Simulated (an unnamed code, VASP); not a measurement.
# Cross-check of La2O3 between VASP and the unnamed code, part 2 of 2

Aim: how closely do two programs agree when they are given the same cell, functional and k mesh? Of the first pair: The structure shown is the start of the unnamed-code relaxation below; VASP solves that cell, so the two are compared at the walk's first step.

VASP 6.6.1 and the unnamed code.

So far. Step 3 (VASP: single point, LDA, start cell, pair 1): The run ends at a pressure of -2.13 GPa, with forces up to 0.081 eV/Å.

## (6) VASP: single point, LDA, cell relaxed in part, pair 2

Level of this step: LDA; plane waves and PAW (O, La) (VASP).

The same cell, functional (in two slightly different forms) and mesh now go to VASP, with its own data sets.

The input, INCAR:

```
SYSTEM = La2O3
PREC = Accurate
ENCUT = 600
EDIFF = 1E-06
NELM = 200
ISMEAR = 0
SIGMA = 0.01
LREAL = .FALSE.
ALGO = Normal
GGA = CA
NBANDS = 26
LASPH = .TRUE.
LORBIT = 11
LWAVE = .FALSE.
LCHARG = .FALSE.
ISIF = 2
GGA_COMPAT = .FALSE.
EFERMI = MIDGAP
LMAXMIX = 6
KPAR = 2
```

The input, POSCAR:

```
La2O3
1.0
    3.8460520086      0.0000000000      0.0000000000
   -1.9230260043      3.3307787437      0.0000000000
    0.0000000000      0.0000000000      6.1887537829
O La
3 2
Direct
    0.6666666767      0.3333333233      0.3574695898
    0.3333333233      0.6666666767      0.6425304102
    0.0000000000      0.0000000000      0.0000000000
    0.6666666648      0.3333333352      0.7530410342
    0.3333333352      0.6666666648      0.2469589658
```

The input, KPOINTS:

```
Automatic mesh
0
Gamma
9 9 4
0 0 0
```

Potentials, in the order of the species: O and La (LDA family, release 64).

Launch:

```sh
mpirun -np 2 vasp_std
```

Numbers of over 12 decimals in the logs are rounded to 6 here.

The program printed:

```text
[... set-up lines as in an earlier step ...]
 entering main loop
       N       E                     dE             d eps       ncg     rms          rms(c)
DAV:   1     0.473301222815E+03    0.47330E+03   -0.17109E+04  2380   0.267E+03
DAV:   2     0.820506823162E+02   -0.39125E+03   -0.38000E+03  3132   0.383E+02
DAV:   3    -0.350367016242E+02   -0.11709E+03   -0.11420E+03  3862   0.209E+02
DAV:   4    -0.505140220222E+02   -0.15477E+02   -0.15451E+02  3854   0.803E+01
[...]
DAV:  13    -0.458694357588E+02   -0.27352E-04   -0.70307E-04  3936   0.179E-01    0.322E-02
DAV:  14    -0.458694173671E+02    0.18392E-04   -0.15102E-04  3976   0.107E-01    0.386E-03
DAV:  15    -0.458694182562E+02   -0.88910E-06   -0.81717E-06  3296   0.231E-02
   1 F= -.45869418E+02 E0= -.45869418E+02  d E =0.000000E+00
```

From OUTCAR (step 6):

```text
  Total       -0.0988860     -0.0988860     -1.9969362      0.0000000      0.0000000      0.0000000
  in kB       -1.9983943     -1.9983943    -40.3562347      0.0000000      0.0000000      0.0000000
  external PRESSURE =     -14.7843411 kB  Pullay stress =       0.0000000 kB

 POSITION                                       TOTAL-FORCE (eV/Angst)
 -----------------------------------------------------------------------------------
      1.92303      1.11026      2.21229        -0.000000      0.000000      0.000086
     -0.00000      2.22052      3.97646         0.000000     -0.000000     -0.000086
      0.00000      0.00000      0.00000         0.000000      0.000000     -0.000000
      1.92303      1.11026      4.66039         0.000000      0.000000      0.005771
      0.00000      2.22052      1.52837         0.000000     -0.000000     -0.005771
 -----------------------------------------------------------------------------------
    total drift:                                0.000000     -0.000000      0.000000

  FREE ENERGIE OF THE ION-ELECTRON SYSTEM (eV)
  ---------------------------------------------------
  free  energy   TOTEN  =       -45.8694182562 eV

  energy  without entropy=      -45.8694182562  energy(sigma->0) =      -45.86941826

[... 1 part as in an earlier step ...]

[... 2 further parts left out ...]
[key lines of the parts left out:]
E-fermi :   7.8737
```

The run ends at a pressure of -1.48 GPa, with forces up to 0.0058 eV/Å.

## (7) Differences

What differs besides the data sets and the points named for the pairs above, as far as they apply: the cutoff is 420 eV in the unnamed code and 600 eV in VASP; the unnamed code's pressure holds a Pulay correction, VASP's none. Total energies have different zeros and are not compared.

The two programs side by side:

| quantity | unnamed code | VASP | difference |
| --- | --- | --- | --- |
| pressure (GPa) | -1.27 | -1.48 | +0.21 |
| gap on the k mesh (eV) | 3.751 | 3.744 | +0.007 |

The largest component of a force difference here is 6 meV/Å. A gap on the mesh is an upper bound, since the band edges may lie between its points.

## (8) the unnamed code: zone-centre phonons, LDA

Second derivatives magnify differences that forces hide, and they need a tight electronic threshold. The cell compared in this pair holds 76.20 Å³, against 79.28 Å³ for the pair before.

The cell is taken from a series of runs on this material, whose earlier steps may have relaxed, scaled, displaced or heated it; both programs get it as it stands.

The input, input.yaml:

```yaml
crystal:
  lattice:
    - [3.9246158566, 0.0, 0.0]
    - [-1.9623079283, 3.3988170319, 0.0]
    - [0.0, 0.0, 5.7126957996]
  atoms:
    - { symbol: O, position: [0.6666666808, 0.3333333192, 0.3475200028] }
    - { symbol: O, position: [0.3333333192, 0.6666666808, 0.6524799972] }
    - { symbol: O, position: [0.0, 0.0, 0.0] }
    - { symbol: La, position: [0.6666666646, 0.3333333354, 0.7600080783] }
    - { symbol: La, position: [0.3333333354, 0.6666666646, 0.2399919217] }
kpoints:
  mp_grid: { grid: [9, 9, 4] }
hamiltonian:
  xc: lda
  pseudopotentials: { kind: paw, paw: { folder: soft_1 }, xc_functional: pbe }
scf:
  occupations: { method: fixed }
output:
  eigenvalues: true
phonons:
  method: dfpt
  dielectric: true
  rigid_motions: translations
```

Launch:

```sh
dft run input.yaml --threads 8 --pin off --max-ram 16384MiB --backend cpu --events-out ev --progress --plain --runs-dir out
```

The program printed:

```text
[...]
Crystal: 5 atoms, lattice volume = 76.202 Å³
Basis set: ecut = 420 eV, 1507 PW (Γ), exchange–correlation on 54×54×80 points (8 copies of the dense FFT grid, shifted against one another)
Bands: 25, of which v1, the nominal top of the filled ones, is band 20 counted from 1 (19 counted from 0)
Symmetry: 12 space group operations
k-points: 95 of 324 (irreducible under 2 space group operations, time reversal used)
[...]
ω (cm⁻¹)  modes    IR ((D/Å)²/amu)
[...]
optical modes at Γ + LO–TO along q̂ = [0.0000, 1.0000, 0.0000]:
      ω (cm⁻¹)  modes    IR ((D/Å)²/amu)
[...]
optical modes at Γ + LO–TO along q̂ = [0.0000, 0.0000, 1.0000]:
      ω (cm⁻¹)  modes    IR ((D/Å)²/amu)
[...]
395.20      1             0.0000
        401.40      1             6.7590
        402.64      2             0.0000
        536.86      1            28.5874
[key lines of the parts left out:]
SCF converged after 12 iterations
Free energy (F): -13828.276281 eV
Fermi energy:    10.318116 eV
```

Run time: 54 s. Hardware: 8 threads of Arm Neoverse V2, shared host; peak memory 1.2 GiB.

## (9) VASP: zone-centre phonons, LDA

The same cell, functional (in two slightly different forms) and mesh now go to VASP, with its own data sets.

INCAR, as its differences from that of step 6:

```diff
@@ -3,3 +3,3 @@
 ENCUT = 600
-EDIFF = 1E-06
+EDIFF = 1E-08
 NELM = 200
@@ -16,2 +16,4 @@
 ISIF = 2
+IBRION = 8
+LEPSILON = .TRUE.
 GGA_COMPAT = .FALSE.
```

The input, POSCAR:

```
La2O3
1.0
    3.9246158566      0.0000000000      0.0000000000
   -1.9623079283      3.3988170319      0.0000000000
    0.0000000000      0.0000000000      5.7126957996
O La
3 2
Direct
    0.6666666808      0.3333333192      0.3475200028
    0.3333333192      0.6666666808      0.6524799972
    0.0000000000      0.0000000000      0.0000000000
    0.6666666646      0.3333333354      0.7600080783
    0.3333333354      0.6666666646      0.2399919217
```

KPOINTS is that of step 6.

Launch:

```sh
mpirun -np 2 vasp_std
```

The program printed:

```text
[... set-up lines as in an earlier step ...]
 entering main loop
       N       E                     dE             d eps       ncg     rms          rms(c)
DAV:   1     0.474019510988E+03    0.47402E+03   -0.17120E+04  2348   0.270E+03
DAV:   2     0.903397845594E+02   -0.38368E+03   -0.37226E+03  3004   0.390E+02
DAV:   3    -0.336592900597E+02   -0.12400E+03   -0.12155E+03  3882   0.213E+02
DAV:   4    -0.503056474106E+02   -0.16646E+02   -0.16615E+02  3830   0.861E+01
[...]
DAV:  15    -0.458706771860E+02   -0.92348E-06   -0.91058E-06  3408   0.221E-02    0.215E-03
DAV:  16    -0.458706772690E+02   -0.82975E-07   -0.10729E-06  4392   0.894E-03    0.678E-04
DAV:  17    -0.458706772743E+02   -0.53328E-08   -0.64372E-08  3216   0.176E-03
   1 F= -.45870677E+02 E0= -.45870677E+02  d E =0.000000E+00
 Linear response reoptimize wavefunctions to high precision
DAV:   1    -0.458706772716E+02    0.26971E-08   -0.19038E-08  3216   0.134E-03
DAV:   2    -0.458706772720E+02   -0.33924E-09   -0.23282E-09  2320   0.646E-04
[...]
RMM:  18    -0.254101145521E+00   -0.86827E-06   -0.71414E-05 20417   0.731E-03    0.142E-03
 first order change of Fermi-energy   0.24974E-04
 force on displaced ion       4 direction 1 :  -7.061  -0.003   0.008
 Born effective charge ion    4 direction 1 :   4.238   0.000  -0.000
 Linear response progress:
  Degree of freedom:   6/  6
       N       E                     dE             d eps       ncg     rms          rms(c)
RMM:   1    -0.269238677592E+00   -0.26924E+00   -0.15810E+00  3064   0.419E+01
RMM:   2    -0.297124129162E+00   -0.27885E-01   -0.90765E-02  3615   0.300E+00    0.160E-01
RMM:   3    -0.302354961664E+00   -0.52308E-02   -0.35981E-02  4692   0.966E-01    0.122E-01
RMM:   4    -0.303208346352E+00   -0.85338E-03   -0.52906E-03  5392   0.371E-01    0.963E-02
[...]
RMM:  31    -0.305074582614E+00    0.23663E-07   -0.90792E-07  5171   0.681E-03    0.575E-05
RMM:  32    -0.305074616126E+00   -0.33512E-07   -0.11664E-06  5238   0.683E-03    0.584E-05
RMM:  33    -0.305074677010E+00   -0.60884E-07   -0.10385E-06  5206   0.685E-03    0.556E-05
 first order change of Fermi-energy  -0.95559E-02
 force on displaced ion       4 direction 3 :   0.000   0.000 -14.438
 Born effective charge ion    4 direction 3 :   0.000  -0.000   3.958
 Born effective charges drift removed
 Linear response finished
```

OUTCAR, selected parts (step 9):

```text
 MACROSCOPIC STATIC DIELECTRIC TENSOR IONIC CONTRIBUTION
 ------------------------------------------------------
          18.438452    -0.000000     0.000000
          -0.000000    18.438452    -0.000000
           0.000000    -0.000000    18.658841
 ------------------------------------------------------

[... 1 part as in an earlier step ...]
```

## (10) Side by side

What differs besides the data sets and the points named for the pairs above, as far as they apply: VASP's response is taken on the typed mesh, the unnamed code refines its own for the field response alone. Total energies have different zeros and are not compared.

The two programs side by side:

| quantity | unnamed code | VASP | difference |
| --- | --- | --- | --- |
| ε∞ xx | 4.98 | 4.99 | -0.11 % |
| ε∞ yy | 4.98 | 4.99 | -0.11 % |
| ε∞ zz | 5.01 | 5.01 | -0.05 % |
| Born charge of O1 (mean of the diagonal) (e) | -2.78 | -2.78 | 0.00 |
| Born charge of La4 (mean of the diagonal) (e) | 4.14 | 4.14 | 0.00 |
| optical mode 1 to 2 (cm⁻¹) | 112.9 | 112.9 | +0.01 % |
| optical mode 3 (cm⁻¹) | 210.2 | 210.5 | -0.12 % |
| optical mode 4 to 6 (cm⁻¹) | 219.4 | 219.7 | -0.13 % |
| optical mode 7 to 8 (cm⁻¹) | 380.6 | 380.3 | +0.09 % |
| optical mode 9 (cm⁻¹) | 395.2 | 395.1 | +0.03 % |
| optical mode 10 to 11 (cm⁻¹) | 402.6 | 402.0 | +0.17 % |
| optical mode 12 (cm⁻¹) | 451.2 | 451.7 | -0.09 % |

Modes are paired by rising frequency, not by their patterns, so a pair may set unlike modes beside each other; they are those without the splitting of longitudinal modes.

## (11) What came out

```
r.m.s. force difference (single point, LDA, start cell, pair 1)                                                   : 3.0 meV/Å
difference in gap on the k mesh (single point, LDA, cell relaxed in part, pair 2)                                 : 0.0072 eV
r.m.s. difference of the optical zone-centre modes, each program's sorted by frequency (zone-centre phonons, LDA) : 0.37 cm⁻¹
```

What this shows: The r.m.s. force difference is 3.0 meV/Å (single point, LDA, start cell, pair 1), within the 12 meV/Å picked in this series as the mark of a large difference. How closely two codes agree says nothing of how well the functional describes the real material.

[Lines on the potential files, build, host, timing and source positions are cut from VASP's logs without a mark.]

[Logs are printed without paths, hosts, clocks, repeated set-up lines and the standing remarks that a program may print on its own settings, such as how far it seeks lower states.]

[Hosts, paths, dates, database ids (printed as entryN), source tags and the programs' standing remarks are cut or masked in the printed files.]

[VASP runs that did not converge can be left out without a line of their own.]
